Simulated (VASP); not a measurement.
# CaAs2Pd2 (I4/mmm) in VASP: single point with r2SCAN

Aim: the single point of CaAs2Pd2 with r2SCAN.

Program: VASP 6.6.1. These are calculated values, not measurements. Logs are shortened: lines on timing, memory, paths and dates and some standing lists are left out, and cuts for length are marked.

## Step 1: The cell of the first run

The structure is tetragonal, space group I4/mmm (No. 139). Conventional cell: a = 4.077 Å, b = 4.077 Å, c = 10.015 Å, α = 90.00°, β = 90.00°, γ = 90.00°. Ca (site symmetry 4/mmm) has 10 As at 3.10 to 3.85 Å and 8 Pd at 3.23 Å and 4 Ca at 4.08 Å within 4.1 Å. Within 3.2 Å of As (site symmetry 4mm) lie 1 As at 2.31 Å and 4 Pd at 2.45 Å and 4 Ca at 3.10 Å. Within 3.3 Å of Pd (site symmetry -4m2) lie 4 As at 2.45 Å and 4 Pd at 2.88 Å and 4 Ca at 3.23 Å.

## Step 2: Single point, r2SCAN (16.65 Å³/atom)

The input, POSCAR:

```
CaAs2Pd2
1.0
   -2.0385630397      2.0385630397      5.0074489589
    2.0385630397     -2.0385630397      5.0074489589
    2.0385630397      2.0385630397     -5.0074489589
Ca As Pd
1 2 2
Direct
    0.0000000000      0.0000000000      0.0000000000
    0.3848689876      0.3848689876      0.0000000000
    0.6151310124      0.6151310124      0.0000000000
    0.7500000000      0.2500000000      0.5000000000
    0.2500000000      0.7500000000      0.5000000000
```

The input, INCAR.step1:

```
PREC = Accurate
ENCUT = 520
ISMEAR = 0
SIGMA = 0.1
LREAL = F
LASPH = T
NELM = 80
NBANDS = 28
GGA = PE
ALGO = Normal
EDIFF = 1E-4
LWAVE = T
LCHARG = F
```

The input, INCAR.step2:

```
PREC = Accurate
ENCUT = 520
EDIFF = 1E-7
ISMEAR = 0
SIGMA = 0.1
LREAL = F
LASPH = T
NELM = 80
ALGO = Normal
ISIF = 2
LWAVE = F
LCHARG = F
METAGGA = R2SCAN
LMIXTAU = T
NBANDS = 28
ISTART = 1
```

The input, KPOINTS:

```
regular mesh
0
Gamma
  12 12 12
```

Potentials or basis: VASP PAW PBE potentials, release 64 (Ca_sv, As, Pd).

The run is started by

```bash
$ cat potpaw_PBE.64/Ca_sv/POTCAR potpaw_PBE.64/As/POTCAR potpaw_PBE.64/Pd/POTCAR > POTCAR
$ cp INCAR.step1 INCAR
$ mpirun -np 1 vasp_std > vasp.out
$ cp INCAR.step2 INCAR
$ mpirun -np 1 vasp_std > vasp.out
```

OUTCAR:

```text
PREC = Accurate
   ENCUT = 520
   EDIFF = 1E-7
   ISMEAR = 0
   LREAL = F
   LASPH = T
   NELM = 80
   ISIF = 2
   METAGGA = R2SCAN
   ISTART = 1

 ion  position               nearest neighbor table
   1  0.000  0.000  0.000-   4 3.23   5 3.23   4 3.23   5 3.23   4 3.23   5 3.23   4 3.23   5 3.23

   2  0.385  0.385  0.000-   3 2.31   5 2.45   4 2.45   4 2.45   5 2.45
   3  0.615  0.615  0.000-   2 2.31   4 2.45   5 2.45   4 2.45   5 2.45
   4  0.750  0.250  0.500-   2 2.45   3 2.45   2 2.45   3 2.45   5 2.88   5 2.88   5 2.88   5 2.88
                             1 3.23   1 3.23   1 3.23   1 3.23
   5  0.250  0.750  0.500-   2 2.45   3 2.45   2 2.45   3 2.45   4 2.88   4 2.88   4 2.88   4 2.88
                             1 3.23   1 3.23   1 3.23   1 3.23

  LATTYP: Found a body centered tetragonal cell.
 ALAT       =     4.0771260794
 C/A-ratio  =     2.4563620851

  Lattice vectors:

 A1 = (  -2.0385630397,   2.0385630397,   5.0074489589)
 A2 = (   2.0385630397,  -2.0385630397,   5.0074489589)
 A3 = (   2.0385630397,   2.0385630397,  -5.0074489589)

Analysis of symmetry for initial positions (statically):
=====================================================================
 Subroutine PRICEL returns:
 Original cell was already a primitive cell.

 Routine SETGRP: Setting up the symmetry group for a
 body centered tetragonal supercell.

 Subroutine GETGRP returns: Found 16 space group operations
 (whereof 16 operations were pure point group operations)
 out of a pool of 16 trial point group operations.

The static configuration has the point symmetry D_4h.

Analysis of symmetry for dynamics (positions and initial velocities):
=====================================================================
 Subroutine PRICEL returns:
 Original cell was already a primitive cell.

 Routine SETGRP: Setting up the symmetry group for a
 body centered tetragonal supercell.

 Subroutine GETGRP returns: Found 16 space group operations
 (whereof 16 operations were pure point group operations)
 out of a pool of 16 trial point group operations.

The dynamic configuration has the point symmetry D_4h.

 Subroutine INISYM returns: Found 16 space group operations
 (whereof 16 operations are pure point group operations),
 and found     1 'primitive' translations

----------------------------------------------------------------------------------------

                                     Primitive cell

  volume of cell :      83.2386

  direct lattice vectors                    reciprocal lattice vectors
    -2.038563040  2.038563040  5.007448959     0.000000000  0.245270806  0.099851242
     2.038563040 -2.038563040  5.007448959     0.245270806  0.000000000  0.099851242
     2.038563040  2.038563040 -5.007448959     0.245270806  0.245270806  0.000000000

  length of vectors
     5.778064002  5.778064002  5.778064002     0.264816991  0.264816991  0.346865300

  position of ions in fractional coordinates (direct lattice)
     0.000000000  0.000000000  0.000000000
     0.384868988  0.384868988  0.000000000
     0.615131012  0.615131012  0.000000000
     0.750000000  0.250000000  0.500000000
     0.250000000  0.750000000  0.500000000

  ion indices of the primitive-cell ions
   primitive index   ion index
                 1           1
                 2           2
                 3           3
                 4           4
                 5           5

----------------------------------------------------------------------------------------

 KPOINTS: regular mesh

Automatic generation of k-mesh.
 Grid dimensions read from file:
 generate k-points for:   12   12   12

 Generating k-lattice:

  Cartesian coordinates                     Fractional coordinates (reciprocal lattice)
     0.000000000  0.020439234  0.008320937     0.083333333  0.000000000  0.000000000
     0.020439234  0.000000000  0.008320937     0.000000000  0.083333333  0.000000000
     0.020439234  0.020439234  0.000000000     0.000000000  0.000000000  0.083333333

  Length of vectors
     0.022068083  0.022068083  0.028905442

  Shift w.r.t. Gamma in fractional coordinates (k-lattice)
     0.000000000  0.000000000  0.000000000

 Subroutine IBZKPT returns following result:
 ===========================================

 Found    163 irreducible k-points:

 Following reciprocal coordinates:
            Coordinates               Weight
  0.000000  0.000000  0.000000      1.000000
  0.083333 -0.000000  0.000000      8.000000
  0.166667 -0.000000  0.000000      8.000000
  0.250000  0.000000  0.000000      8.000000
  0.333333  0.000000  0.000000      8.000000
  0.416667  0.000000 -0.000000      8.000000
[... 16 lines left out ...]
  0.500000  0.166667  0.000000     16.000000
 -0.416667  0.166667  0.000000     16.000000
 [... further k-points ...]
   k-points           NKPTS =    163   k-points in BZ     NKDIM =    163   number of bands    NBANDS=     28
   number of dos      NEDOS =    301   number of ions     NIONS =      5
   total plane-waves  NPLWV = 110592
   dimension x,y,z NGX =    48 NGY =   48 NGZ =   48
   dimension x,y,z NGXF=    96 NGYF=   96 NGZF=   96
   ions per type =               1   2   2
   NGX,Y,Z   is equivalent  to a cutoff of  13.81, 13.81, 13.81 a.u.
   NGXF,Y,Z  is equivalent  to a cutoff of  27.62, 27.62, 27.62 a.u.
 SYSTEM =  unknown system
   PREC   = accura    normal or accurate (medium, high low for compatibility)
   ISTART =      1    job   : 0-new  1-cont  2-samecut
   ICHARG =      0    charge: 1-file 2-atom 10-const
   ISPIN  =      1    spin polarized calculation?
   LNONCOLLINEAR =      F non collinear calculations
   LSORBIT =      F    spin-orbit coupling
   LASPH  =      T    aspherical Exc in radial PAW
   ENCUT  =  520.0 eV  38.22 Ry    6.18 a.u.  10.74 10.74 10.74*2*pi/ulx,y,z
   NELM   =     80;   NELMIN=  2; NELMDL=  0     # of ELM steps
   EDIFF  = 0.1E-06   stopping-criterion for ELM
   LREAL  =      F    real-space projection
   EDIFFG = 0.1E-05   stopping-criterion for IOM
   NSW    =      0    number of steps for IOM
   IBRION =     -1    ionic relax: 0-MD 1-quasi-New 2-CG
   NFREE  =      0    steps in history (QN), initial steepest desc. (CG)
   ISIF   =      2    stress and relaxation
   ISYM   =      2    0-nonsym 1-usesym 2-fastsym
   POTIM  = 0.5000    time-step for ionic-motion
   TEBEG  =    0.0;   TEEND  =   0.0 temperature during run
   PSTRESS=    0.0 pullay stress
   NELECT =      40.0000    total number of electrons
   NUPDOWN=      -1.0000    fix difference up-down
   EMIN   =  10.00;   EMAX   =-10.00  energy-range for DOS
   EFERMI =   0.00;   METHOD = LEGACY
   ISMEAR =     0;   SIGMA  =   0.10  broadening in eV -4-tet -1-fermi 0-gaus
   EFERMI_NEDOS =   21; number of points for ismear=-14 and -15
   IALGO  =     38    algorithm
   IMIX   =      4    mixing-type and parameters
     AMIX     =   0.40;   BMIX     =  1.00
     AMIX_MAG =   1.60;   BMIX_MAG =  1.00
  volume/ion in A,a.u.               =      16.65       112.34
  Fermi-wavevector in a.u.,A,eV,Ry     =   1.282291  2.423178 22.371650  1.644270
  Thomas-Fermi vector in A             =   2.414611
   LORBIT       =      0    0 simple, 1 ext, 2 COOP (PROOUT), +10 PAW based schemes
   METAGGA = R2SCAN    functional components
   LHFCALC =     F    Hartree Fock is set to
   AEXX    =    0.0000 exact exchange contribution
   IVDW    =     0    specifies the selected vdW correction
   LEPSILON=     F    determine dielectric tensor
   LRPA    =     F    only Hartree local field effects (RPA)
 non-spin polarized calculation
 Gauss-broadening in eV      SIGMA  =   0.10
  energy-cutoff  :      520.00
  volume of cell :       83.24
 maximum number of plane-waves:      2266
 NGX is ok and might be reduce to    48
   NGX = 21   NGY = 21   NGZ = 21

 number of electron      40.0000002 magnetization

 Free energy of the ion-electron system (eV)
  ---------------------------------------------------
  ext. energy  EPLUGINS =         0.00000000
  ---------------------------------------------------
  free energy    TOTEN  =       -85.80576611 eV

  energy without entropy =      -85.79782906  energy(sigma->0) =      -85.80179759

 E-fermi :   8.4949     XC(G=0): -12.3293

 val. band max:        8.4885471319   @ k =  -0.3333   0.1667   0.0000
 cond. band min:       8.5332808967   @ k =   0.2500   0.1667   0.0833
 fundamental gap:      0.0447337648
 Fermi energy:         8.4948593899

 k-point     1 :       0.0000    0.0000    0.0000
  band No.  band energies     occupation
      1     -34.1864      2.00000
      2     -14.3759      2.00000
      3     -14.3759      2.00000
      4     -14.3732      2.00000
      5      -6.3623      2.00000
      6      -2.9278      2.00000
[... 20 lines left out ...]
     27      13.9049      0.00000
     28      14.1957      0.00000

 k-point     2 :       0.0833   -0.0000    0.0000
  band No.  band energies     occupation
      1     -34.1861      2.00000
      2     -14.3822      2.00000
      3     -14.3751      2.00000
      4     -14.3728      2.00000
      5      -6.3173      2.00000
      6      -2.9423      2.00000
[... 20 lines left out ...]
     27      14.0613      0.00000
     28      14.1231      0.00000

 k-point     3 :       0.1667   -0.0000    0.0000
  band No.  band energies     occupation
      1     -34.1855      2.00000
      2     -14.3994      2.00000
      3     -14.3730      2.00000
      4     -14.3718      2.00000
      5      -6.1910      2.00000
      6      -2.9827      2.00000
[... 20 lines left out ...]
     27      13.8936      0.00000
     28      14.3634      0.00000

 k-point     4 :       0.2500    0.0000    0.0000
  band No.  band energies     occupation
      1     -34.1846      2.00000
      2     -14.4225      2.00000
      3     -14.3703      2.00000
      4     -14.3700      2.00000
      5      -6.0095      2.00000
      6      -3.0407      2.00000
[... 20 lines left out ...]
     27      13.5188      0.00000
     28      13.9301      0.00000

 k-point     5 :       0.3333    0.0000    0.0000
  band No.  band energies     occupation
      1     -34.1837      2.00000
      2     -14.4452      2.00000
      3     -14.3687      2.00000
      4     -14.3671      2.00000
      5      -5.8153      2.00000
      6      -3.1042      2.00000
[... 20 lines left out ...]
     27      13.7049      0.00000
     28      13.8865      0.00000

 k-point     6 :       0.4167    0.0000   -0.0000
  band No.  band energies     occupation
      1     -34.1830      2.00000
      2     -14.4616      2.00000
      3     -14.3675      2.00000
      4     -14.3649      2.00000
      5      -5.6630      2.00000
      6      -3.1562      2.00000
[... 463 lines left out ...]
      5      -5.6964      2.00000
      6      -3.1623      2.00000
[... 20 lines left out ...]
     27      13.7268      0.00000
     28      14.8215      0.00000

 k-point    22 :       0.4167    0.1667    0.0000
  band No.  band energies     occupation
      1     -34.1822      2.00000
      2     -14.4537      2.00000
      3     -14.3830      2.00000
      4     -14.3658      2.00000
      5      -5.5980      2.00000
      6      -3.1352      2.00000
[... 20 lines left out ...]
     27      13.5785      0.00000
     28      14.7155      0.00000

 k-point    23 :       0.5000    0.1667    0.0000
  band No.  band energies     occupation
      1     -34.1820      2.00000
      2     -14.4594      2.00000
      3     -14.3820      2.00000
      4     -14.3647      2.00000
      5      -5.5842      2.00000
      6      -3.0738      2.00000
[... 20 lines left out ...]
     27      13.5095      0.00000
     28      14.4718      0.00000

 k-point    24 :      -0.4167    0.1667    0.0000
  band No.  band energies     occupation
      1     -34.1822      2.00000
      2     -14.4541      2.00000
      3     -14.3831      2.00000
      4     -14.3647      2.00000
      5      -5.6590      2.00000
      6      -2.9955      2.00000
[... 20 lines left out ...]
     27      13.6496      0.00000
     28      14.2600      0.00000

 [... further k-points ...]
[... 5 lines left out ...]
  --------------------------------------------------------------------------------------
  -------------------------------------------------------------------------------------
  Total        9.0555598      9.0555598      9.0468923      0.0000000      0.0000000      0.0000000
  in kB      174.3014782    174.3014782    174.1346461      0.0000000      0.0000000      0.0000000
  external PRESSURE =     174.2458675 kB  Pullay stress =       0.0000000 kB

 VOLUME and BASIS-vectors are now :
 -----------------------------------------------------------------------------
  energy-cutoff  :      520.00
  volume of cell :       83.24
      direct lattice vectors                 reciprocal lattice vectors
    -2.038563040  2.038563040  5.007448959     0.000000000  0.245270806  0.099851242
     2.038563040 -2.038563040  5.007448959     0.245270806  0.000000000  0.099851242
     2.038563040  2.038563040 -5.007448959     0.245270806  0.245270806  0.000000000

 POSITION                                       TOTAL-FORCE (eV/Angst)
 -----------------------------------------------------------------------------------
      0.00000      0.00000      0.00000         0.000000      0.000000     -0.000000
      0.00000      0.00000      3.85442        -0.000000     -0.000000     -0.026817
      0.00000      0.00000      6.16047         0.000000      0.000000      0.026817
     -0.00000      2.03856      2.50372         0.000000      0.000000     -0.000000
      2.03856     -0.00000      2.50372         0.000000      0.000000     -0.000000
 -----------------------------------------------------------------------------------
    total drift:                                0.000000     -0.000000      0.000000

  FREE ENERGIE OF THE ION-ELECTRON SYSTEM (eV)
  ---------------------------------------------------
  free  energy   TOTEN  =       -85.8057661143 eV

  energy  without entropy=      -85.7978290591  energy(sigma->0) =      -85.80179759
```

Wall time 72 min (1 thread of Intel Xeon 8259CL, shared host); peak memory 0.64 GiB.

What came out:

```
Free energy            : -85.8058 eV
Pressure               : 17.4 GPa
Largest force          : 0.027 eV/Å
Band gap on the k mesh : zero (bands 20 and 21 overlap by 2.34 eV)
```

Forces in eV/Å, atoms in the order of the input:
```
Ca   0.000  0.000  0.000
As   0.000  0.000 -0.027
As   0.000  0.000  0.027
Pd   0.000  0.000  0.000
Pd   0.000  0.000  0.000
```

Caveat: the cell stands under pressure; the PAW data sets were made with another functional, which shifts forces and pressure a little.

The gap in the log of VASP goes by the Fermi energy; the results here count the filled bands.